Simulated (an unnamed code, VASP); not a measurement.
# Al2CoO4: VASP beside the unnamed code, part 2 of 3

Aim: how closely do two programs agree when they are given the same cell, functional and k mesh? Of the first pair: The cell is taken from a series of runs on this material, whose earlier steps may have relaxed, scaled, displaced or heated it; both programs get it as it stands.

VASP 6.6.1 and the unnamed code.

So far: The starting structure; the unnamed code: relaxation of cell and atoms, PBEsol.

### Step 3. VASP: relaxation of cell and atoms, PBEsol

Level of this step: PBEsol, spin-polarised from an antiferromagnetic start; plane waves and PAW (Al, Co, O) (VASP).

The same cell, functional, mesh and smearing now go to VASP, with its own data sets.

Lines of VASP's logs that name or quote its potential files are left out.

Contents of INCAR:

```
SYSTEM = Al2CoO4
PREC = Accurate
ENCUT = 600
EDIFF = 1E-07
NELM = 200
ISMEAR = 0
SIGMA = 0.02
LREAL = .FALSE.
ALGO = Normal
GGA = PS
NBANDS = 60
ISPIN = 2
MAGMOM = -0 -0 -0 -0 2.31 -2.31 -0.07 0.07 -0.07 -0.07 0.07 0.07 -0.07 0.07
LASPH = .TRUE.
LMAXMIX = 4
LORBIT = 11
LWAVE = .FALSE.
LCHARG = .FALSE.
ISIF = 3
IBRION = 2
NSW = 80
EDIFFG = -0.005
GGA_COMPAT = .FALSE.
NELMIN = 4
KPAR = 4
```

Contents of POSCAR:

```
Al2CoO4
1.0
    0.0000000000      4.0402040000      4.0402040000
    4.0402040000      0.0000000000      4.0402040000
    4.0402040000      4.0402040000      0.0000000000
Al Co O
4 2 8
Direct
    0.6250000000      0.1250000000      0.6250000000
    0.1250000000      0.6250000000      0.6250000000
    0.6250000000      0.6250000000      0.1250000000
    0.6250000000      0.6250000000      0.6250000000
    0.0000000000      0.0000000000      0.0000000000
    0.2500000000      0.2500000000      0.2500000000
    0.3894718559      0.8315844323      0.3894718559
    0.8605281441      0.8605281441      0.8605281441
    0.3894718559      0.3894718559      0.8315844323
    0.8315844323      0.3894718559      0.3894718559
    0.4184155677      0.8605281441      0.8605281441
    0.8605281441      0.8605281441      0.4184155677
    0.3894718559      0.3894718559      0.3894718559
    0.8605281441      0.4184155677      0.8605281441
```

Contents of KPOINTS:

```
Automatic mesh
0
Gamma
4 4 4
0 0 0
```

Potentials, in the order of the species: Al, Co and O (PBE family, release 64).

On the command line:

```
$ mpirun -np 4 vasp_std
```

Numbers of over 12 decimals in the logs are rounded to 6 here.

The program printed:

```text
[banner, memory and clock lines left out]
running    4 mpi-ranks, on    1 nodes
 distrk:  each k-point on    1 cores,    4 groups
 distr:  one band on    1 cores,    1 groups

 POSCAR found type information on POSCAR AlCoO
 POSCAR found :  3 types and      14 ions
|                                                                             |
|               ----> ADVICE to this user running VASP <----                  |
|                                                                             |
|     You enforced a specific xc type in the INCAR file but a different       |
|     [... a line on the potential file left out ...]
|     I HOPE YOU KNOW WHAT YOU ARE DOING!                                     |
|                                                                             |

 LDA part: xc-table for (Slater+PW92), standard interpolation
 POSCAR, INCAR and KPOINTS ok, starting setup
 FFT: planning ... GRIDC
 FFT: planning ... GRID_SOFT
 FFT: planning ... GRID
 WAVECAR not read
 entering main loop
       N       E                     dE             d eps       ncg     rms          rms(c)
DAV:   1     0.824437357022E+03    0.82444E+03   -0.37656E+04  1920   0.150E+03
DAV:   2    -0.908163009932E+01   -0.83352E+03   -0.74654E+03  2052   0.395E+02
DAV:   3    -0.117663259832E+03   -0.10858E+03   -0.10434E+03  2228   0.156E+02
DAV:   4    -0.121907008692E+03   -0.42437E+01   -0.41602E+01  2456   0.323E+01
DAV:   5    -0.122043933005E+03   -0.13692E+00   -0.13654E+00  2584   0.574E+00    0.297E+01
DAV:   6    -0.113707668334E+03    0.83363E+01   -0.87306E+01  2820   0.776E+01    0.463E+01
DAV:   7    -0.106791529040E+03    0.69161E+01   -0.36156E+01  2436   0.128E+02    0.137E+01
DAV:   8    -0.107458350176E+03   -0.66682E+00   -0.67536E+00  2520   0.112E+01    0.665E+00
DAV:   9    -0.107147536916E+03    0.31081E+00   -0.64936E-01  2968   0.104E+01    0.252E+00
DAV:  10    -0.107181768084E+03   -0.34231E-01   -0.29932E-01  2888   0.353E+00    0.138E+00
DAV:  11    -0.107166224921E+03    0.15543E-01   -0.39341E-02  2800   0.235E+00    0.538E-01
DAV:  12    -0.107165882703E+03    0.34222E-03   -0.11549E-02  2872   0.952E-01    0.197E-01
DAV:  13    -0.107165922712E+03   -0.40009E-04   -0.10809E-03  2848   0.263E-01    0.965E-02
DAV:  14    -0.107165953023E+03   -0.30311E-04   -0.14127E-04  2776   0.893E-02    0.433E-02
DAV:  15    -0.107165960473E+03   -0.74500E-05   -0.43916E-05  2616   0.673E-02    0.209E-02
DAV:  16    -0.107165960967E+03   -0.49355E-06   -0.11934E-05  2808   0.537E-02    0.561E-03
DAV:  17    -0.107165961405E+03   -0.43801E-06   -0.51921E-06  2384   0.129E-02    0.335E-03
DAV:  18    -0.107165961257E+03    0.14750E-06   -0.34595E-07  1984   0.912E-03    0.100E-03
DAV:  19    -0.107165961259E+03   -0.16844E-08   -0.19477E-07  1376   0.275E-03
   1 F= -.10716596E+03 E0= -.10716596E+03  d E =-.107166E+03  mag=    -0.0000
[...]
2 F= -.10717145E+03 E0= -.10717145E+03  d E =-.548426E-02  mag=     0.0000
[...]
3 F= -.10717677E+03 E0= -.10717677E+03  d E =-.108115E-01  mag=     0.0000
[...]
4 F= -.10717700E+03 E0= -.10717700E+03  d E =-.230127E-03  mag=     0.0000
 trial-energy change:   -0.000230  1 .order   -0.000233   -0.000962    0.000497
 step:   0.6028(harm=  0.6049)  dis= 0.00029  next Energy=  -107.177088 (dE=-0.315E-03)
 bond charge predicted
       N       E                     dE             d eps       ncg     rms          rms(c)
DAV:   1    -0.107177584440E+03   -0.58163E-03   -0.12327E-02  2168   0.674E-01    0.168E-01
DAV:   2    -0.107177108388E+03    0.47605E-03   -0.13932E-03  2528   0.265E-01    0.899E-02
DAV:   3    -0.107177098156E+03    0.10232E-04   -0.93641E-05  2664   0.809E-02    0.560E-02
DAV:   4    -0.107177093507E+03    0.46483E-05   -0.71482E-06  2888   0.286E-02    0.216E-02
DAV:   5    -0.107177089691E+03    0.38164E-05   -0.44663E-06  2800   0.166E-02    0.597E-03
DAV:   6    -0.107177089227E+03    0.46390E-06   -0.12200E-06  2592   0.136E-02    0.231E-03
DAV:   7    -0.107177089146E+03    0.81176E-07   -0.27534E-07  1884   0.276E-03
   5 F= -.10717709E+03 E0= -.10717709E+03  d E =-.316365E-03  mag=     0.0000
 curvature:  -0.31 expect dE=-0.829E-07 dE for cont linesearch -0.184E-09
 trial: gam=-0.00183 g(F)=  0.244E-06 g(S)=  0.217E-07 ort =-0.798E-06 (trialstep = 0.854E+00)
 search vector abs. value=  0.273E-06
 reached required accuracy - stopping structural energy minimisation
```

From OUTCAR (step 3):

```text
ion  position               nearest neighbor table
   1  0.625  0.125  0.625-   9 1.91  10 1.91  11 1.91  12 1.91   8 1.91  13 1.91   4 2.86   3 2.86
                             2 2.86   3 2.86   4 2.86   2 2.86
   2  0.125  0.625  0.625-   7 1.91   9 1.91  12 1.91  14 1.91  13 1.91   8 1.91   4 2.86   3 2.86
                             1 2.86   1 2.86   3 2.86   4 2.86
   3  0.625  0.625  0.125-   7 1.91  10 1.91  11 1.91  14 1.91  13 1.91   8 1.91   4 2.86   1 2.86
                             2 2.86   4 2.86   1 2.86   2 2.86
   4  0.625  0.625  0.625-   7 1.91  10 1.91  11 1.91  14 1.91  12 1.91   9 1.91   1 2.86   2 2.86
                             3 2.86   3 2.86   1 2.86   2 2.86
   5  0.000  0.000  0.000-   8 1.95  12 1.95  11 1.95  14 1.95
   6  0.250  0.250  0.250-  13 1.95   9 1.95  10 1.95   7 1.95
   7  0.389  0.832  0.389-   2 1.91   3 1.91   4 1.91   6 1.95
   8  0.861  0.861  0.861-   1 1.91   2 1.91   3 1.91   5 1.95
   9  0.389  0.389  0.832-   1 1.91   2 1.91   4 1.91   6 1.95
  10  0.832  0.389  0.389-   1 1.91   3 1.91   4 1.91   6 1.95
  11  0.418  0.861  0.861-   1 1.91   3 1.91   4 1.91   5 1.95
  12  0.861  0.861  0.418-   1 1.91   2 1.91   4 1.91   5 1.95
  13  0.389  0.389  0.389-   1 1.91   2 1.91   3 1.91   6 1.95
  14  0.861  0.418  0.861-   2 1.91   3 1.91   4 1.91   5 1.95

  LATTYP: Found a face centered cubic cell.
 ALAT       =     8.0804080000

 Subroutine GETGRP returns: Found 48 space group operations
 (whereof 24 operations were pure point group operations)

The static configuration has the point symmetry T_d .
 The point group associated with its full space group is O_h .

 Found      8 irreducible k-points:

   k-points           NKPTS =      8   k-points in BZ     NKDIM =      8   number of bands    NBANDS=     60

   dimension x,y,z NGX =    48 NGY =   48 NGZ =   48
   dimension x,y,z NGXF=    96 NGYF=   96 NGZF=   96

   ENCUT  =  600.0 eV  44.10 Ry    6.64 a.u.  11.41 11.41 11.41*2*pi/ulx,y,z

   NELECT =      78.0000    total number of electrons

 k-points in reciprocal lattice and weights: Automatic mesh
   0.00000000  0.00000000  0.00000000       0.016
   0.25000000  0.00000000  0.00000000       0.125
   0.50000000  0.00000000  0.00000000       0.062
   0.25000000  0.25000000  0.00000000       0.094
   0.50000000  0.25000000  0.00000000       0.375
  -0.25000000  0.25000000  0.00000000       0.188
   0.50000000  0.50000000  0.00000000       0.047
  -0.25000000  0.50000000  0.25000000       0.094

 average (electrostatic) potential at core
       1 -72.0224       2 -72.0224       3 -72.0224       4 -72.0224       5 -80.9740
       6 -80.9740       7 -68.1272       8 -68.1272       9 -68.1272      10 -68.1272
      11 -68.1272      12 -68.1272      13 -68.1272      14 -68.1272

 E-fermi :   7.6375

 spin component 1
 k-point     1 :       0.0000    0.0000    0.0000
  band No.  band energies     occupation
    ...
     35       6.3842      1.00000
     36       6.3842      1.00000
     37       6.3842      1.00000
     38       7.2354      1.00000
     39       7.2359      1.00000
     40       8.8562      0.00000
     41       8.8564      0.00000
     42       8.8565      0.00000
     43       9.9051      0.00000
     44      13.7747      0.00000
    ...

 k-point     2 :       0.2500    0.0000    0.0000
  band No.  band energies     occupation
    ...
     35       5.9079      1.00000
     36       6.3623      1.00000
     37       6.3624      1.00000
     38       7.3019      1.00000
     39       7.3023      1.00000
     40       8.5912      0.00000
     41       8.8554      0.00000
     42       8.8555      0.00000
     43      10.8284      0.00000
     44      13.3346      0.00000
    ...

 k-point     3 :       0.5000    0.0000    0.0000
  band No.  band energies     occupation
    ...
     35       5.9698      1.00000
     36       6.3122      1.00000
     37       6.3123      1.00000
     38       7.3613      1.00000
     39       7.3618      1.00000
     40       8.3725      0.00000
     41       8.8470      0.00000
     42       8.8472      0.00000
     43      12.2411      0.00000
     44      12.5132      0.00000
    ...

 k-point     4 :       0.2500    0.2500    0.0000
  band No.  band energies     occupation
    ...
     35       6.0359      1.00000
     36       6.2839      1.00000
     37       6.2839      1.00000
     38       7.2418      1.00000
     39       7.4008      1.00000
     40       8.6145      0.00000
     41       8.8034      0.00000
     42       8.8036      0.00000
     43      11.1134      0.00000
     44      13.9248      0.00000
    ...

 k-point     5 :       0.5000    0.2500    0.0000
  band No.  band energies     occupation
    ...
     35       6.0334      1.00000
     36       6.1921      1.00000
     37       6.2819      1.00000
     38       7.2971      1.00000
     39       7.4492      1.00000
     40       8.4657      0.00000
     41       8.7179      0.00000
     42       8.8050      0.00000
     43      12.3933      0.00000
     44      13.3670      0.00000
    ...

 k-point     6 :      -0.2500    0.2500    0.0000
  band No.  band energies     occupation
    ...
     35       5.9793      1.00000
     36       6.1142      1.00000
     37       6.3711      1.00000
     38       7.3526      1.00000
     39       7.3583      1.00000
     40       8.5147      0.00000
     41       8.6857      0.00000
     42       8.8601      0.00000
     43      11.9224      0.00000
     44      13.5892      0.00000
    ...

  Total       -0.0014494     -0.0014494     -0.0014494     -0.0000000      0.0000000      0.0000000
  in kB       -0.0176058     -0.0176058     -0.0176058     -0.0000000      0.0000000      0.0000000
  external PRESSURE =      -0.0176058 kB  Pullay stress =       0.0000000 kB

  energy-cutoff  :      600.00
  volume of cell :      131.90
      direct lattice vectors                 reciprocal lattice vectors
    -0.000000000  4.040246118  4.040246118    -0.123754837  0.123754837  0.123754837
     4.040246118 -0.000000000  4.040246118     0.123754837 -0.123754837  0.123754837
     4.040246118  4.040246118  0.000000000     0.123754837  0.123754837 -0.123754837

 POSITION                                       TOTAL-FORCE (eV/Angst)
 -----------------------------------------------------------------------------------
      3.03018      5.05031      3.03018         0.000000      0.000000      0.000000
      5.05031      3.03018      3.03018         0.000000      0.000000      0.000000
      3.03018      3.03018      5.05031         0.000000      0.000000      0.000000
      5.05031      5.05031      5.05031         0.000000      0.000000      0.000000
      0.00000      0.00000      0.00000         0.000000      0.000000      0.000000
      2.02012      2.02012      2.02012         0.000000      0.000000      0.000000
      4.93865      3.14185      4.93865        -0.000459      0.000459     -0.000459
      6.95877      6.95877      6.95877        -0.000459     -0.000459     -0.000459
      4.93865      4.93865      3.14185        -0.000459     -0.000459      0.000459
      3.14185      4.93865      4.93865         0.000459     -0.000459     -0.000459
      6.95877      5.16197      5.16197        -0.000459      0.000459      0.000459
      5.16197      5.16197      6.95877         0.000459      0.000459     -0.000459
      3.14185      3.14185      3.14185         0.000459      0.000459      0.000459
      5.16197      6.95877      5.16197         0.000459     -0.000459      0.000459
 -----------------------------------------------------------------------------------
    total drift:                               -0.000000     -0.000000     -0.000000

  FREE ENERGIE OF THE ION-ELECTRON SYSTEM (eV)
  ---------------------------------------------------
  free  energy   TOTEN  =      -107.1770891460 eV

  energy  without entropy=     -107.1770891460  energy(sigma->0) =     -107.17708915

 reached required accuracy - stopping structural energy minimisation

 total charge
# of ion       s       p       d       tot
------------------------------------------
    1        0.315   0.403   0.000   0.718
    2        0.315   0.403   0.000   0.718
    3        0.315   0.403   0.000   0.718
    4        0.315   0.403   0.000   0.718
    5        0.355   0.458   7.175   7.988
    6        0.355   0.458   7.175   7.988
    7        1.539   3.579   0.000   5.118
    8        1.539   3.579   0.000   5.118
    9        1.539   3.579   0.000   5.118
   10        1.539   3.579   0.000   5.118
   11        1.539   3.579   0.000   5.118
   12        1.539   3.579   0.000   5.118
   13        1.539   3.579   0.000   5.118
   14        1.539   3.579   0.000   5.118
--------------------------------------------------
tot         14.286  31.155  14.351  59.792

 magnetization (x)
# of ion       s       p       d       tot
------------------------------------------
    1        0.000   0.000   0.000   0.000
    2        0.000   0.000   0.000   0.000
    3        0.000   0.000   0.000   0.000
    4        0.000   0.000   0.000   0.000
    5        0.013   0.061   2.429   2.503
    6       -0.013  -0.061  -2.429  -2.503
    7       -0.005  -0.062   0.000  -0.067
    8        0.005   0.062   0.000   0.067
    9       -0.005  -0.062   0.000  -0.067
   10       -0.005  -0.062   0.000  -0.067
   11        0.005   0.062   0.000   0.067
   12        0.005   0.062   0.000   0.067
   13       -0.005  -0.062   0.000  -0.067
   14        0.005   0.062   0.000   0.067
--------------------------------------------------
tot         -0.000  -0.000   0.000  -0.000

[... 1 further part left out ...]
```

CONTCAR:

```
Al2CoO4
   1.00000000000000
    -0.0000000000000000    4.0402461180883922    4.0402461180883922
     4.0402461180883922   -0.0000000000000000    4.0402461180883922
     4.0402461180883922    4.0402461180883922    0.0000000000000000
  Al              Co              O
     4     2     8
Direct
     0.6250000000000000    0.1250000000000000    0.6250000000000000
     0.1250000000000000    0.6250000000000000    0.6250000000000000
     0.6250000000000000    0.6250000000000000    0.1250000000000000
     0.6250000000000000    0.6250000000000000    0.6250000000000000
     0.0000000000000000    0.0000000000000000    0.0000000000000000
     0.2500000000000000    0.2500000000000000    0.2500000000000000
     0.3888185388731950    0.8335443833804079    0.3888185388731950
     0.8611814611268049    0.8611814611268049    0.8611814611268049
     0.3888185388731950    0.3888185388731950    0.8335443833804079
     0.8335443833804079    0.3888185388731950    0.3888185388731950
     0.4164556166195921    0.8611814611268049    0.8611814611268049
     0.8611814611268049    0.8611814611268049    0.4164556166195921
     0.3888185388731950    0.3888185388731950    0.3888185388731950
     0.8611814611268049    0.4164556166195921    0.8611814611268049
```

The run keeps the 48 symmetry operations of its start, so it cannot find a distortion of lower symmetry.

### Step 4. Comparison

Known differences besides the potentials themselves: VASP starts from the moments at which the unnamed code ended; the data sets hold 94 valence electrons in the unnamed code (on its default PAW (the set named soft_2) files) and 78 in VASP; the cutoff is 420 eV in the unnamed code and 600 eV in VASP; the unnamed code makes its cores anew for this functional, VASP keeps those of its PBE data sets; the unnamed code adds a Pulay correction to the stress that steers its cell, VASP none; site moments are counted in spheres of each program's own size. Total energies have different zeros and are not compared.

The two programs side by side:

| quantity | unnamed code | VASP | difference |
| --- | --- | --- | --- |
| volume (Å³) | 132.05 | 131.90 | +0.12 % |
| edge a after relaxation, in the typed setting (Å) | 5.716 | 5.714 | +0.04 % |
| moment on Co6 (μB) | -2.31 | -2.50 | +0.20 |
| moment on Co5 (μB) | 2.31 | 2.50 | -0.20 |
| moment on O8 (μB) | 0.07 | 0.07 | 0.00 |
| moment on O7 (μB) | -0.07 | -0.07 | 0.00 |
| moment on O12 (μB) | 0.07 | 0.07 | 0.00 |
| moment on O11 (μB) | 0.07 | 0.07 | 0.00 |
| moment on O10 (μB) | -0.07 | -0.07 | 0.00 |
| moment on O9 (μB) | -0.07 | -0.07 | 0.00 |

### Step 5. The unnamed code: relaxation of cell and atoms, PBE

The relaxed volume is the usual yardstick between codes: in a stiff, nearly cubic crystal its relative difference is about their pressure difference at one cell divided by the bulk modulus.

The two relaxations start from unlike cells of this crystal, so only their ends are compared.

Contents of input.yaml:

```yaml
crystal:
  lattice:
    - [0.0, 4.0402036295, 4.0402036295]
    - [4.0402036295, 0.0, 4.0402036295]
    - [4.0402036295, 4.0402036295, 0.0]
  atoms:
    - { symbol: Al, position: [0.625, 0.125, 0.625] }
    - { symbol: Al, position: [0.125, 0.625, 0.625] }
    - { symbol: Al, position: [0.625, 0.625, 0.125] }
    - { symbol: Al, position: [0.625, 0.625, 0.625] }
    - { symbol: Co, position: [0.0, 0.0, 0.0], spin: 3.0 }
    - { symbol: Co, position: [0.25, 0.25, 0.25], spin: -3.0 }
    - { symbol: O, position: [0.38947184, 0.83158449, 0.38947184] }
    - { symbol: O, position: [0.86052816, 0.86052816, 0.86052816] }
    - { symbol: O, position: [0.38947184, 0.38947184, 0.83158449] }
    - { symbol: O, position: [0.83158449, 0.38947184, 0.38947184] }
    - { symbol: O, position: [0.41841551, 0.86052816, 0.86052816] }
    - { symbol: O, position: [0.86052816, 0.86052816, 0.41841551] }
    - { symbol: O, position: [0.38947184, 0.38947184, 0.38947184] }
    - { symbol: O, position: [0.86052816, 0.41841551, 0.86052816] }
kpoints:
  mp_grid: { grid: [4, 4, 4] }
hamiltonian:
  xc: pbe
scf:
  occupations: { method: gaussian, width: 0.02 }
output:
  forces: true
  stress: true
  eigenvalues: true
  populations: true
  write_density: true
  write_potential: true
  elf: true
  volumetric_format: npy
magnetization:
  spin_polarized: true
relax:
  adjacent_minimum: "off"
  f_tol: 0.005
  max_steps: 60
  cell: { stress_tol: 0.03 }
```

On the command line:

```
$ dft run input.yaml --threads 8 --pin off --max-ram 16384MiB --backend cpu --events-out ev --progress --plain --runs-dir out
```

The program printed:

```text
[...]
Crystal: 14 atoms, lattice volume = 131.898 Å³
Basis set: ecut = 420 eV, 2637 PW (Γ), exchange–correlation on 80×80×80 points (8 copies of the dense FFT grid, shifted against one another)
Bands: 64, of which v1, the nominal top of the filled ones, is band 47 counted from 1 (46 counted from 0)
Symmetry: 24 space group operations
[...]
3     Al      1.7924    -0.0000
     4     Co     15.7865     2.5420
     5     Co     15.7865    -2.5420
     6      O      6.8290    -0.0964
     7      O      6.8290     0.0964
     8      O      6.8290    -0.0964
     9      O      6.8290    -0.0964
    10      O      6.8290     0.0964
    11      O      6.8290     0.0964
    12      O      6.8290    -0.0964
    13      O      6.8290     0.0964
  spilling = 0.006652 (of n_electrons = 94.000000)
[key lines of the parts left out:]
SCF converged after 6 iterations
Magnetization: 0.0000 μB (47.0000 up, 47.0000 down)
Free energy (F): -16954.823849 eV
Fermi energy:    10.386794 eV
P = ⅓ Tr σ = 0.0210 GPa (0.210 kbar)
```

The job ended after 15 s (8 threads of Arm Neoverse V2, shared host; peak memory 0.71 GiB).

(Part 2 of 3 ends here.)

[Lines on the potential files, build, host, timing and source positions are cut from VASP's logs without a mark.]

[Logs are printed without paths, hosts, clocks, repeated set-up lines and the standing remarks that a program may print on its own settings, such as how far it seeks lower states.]

[Hosts, paths, dates, database ids (printed as entryN), source tags and the programs' standing remarks are cut or masked in the printed files.]

[VASP runs that did not converge can be left out without a line of their own.]
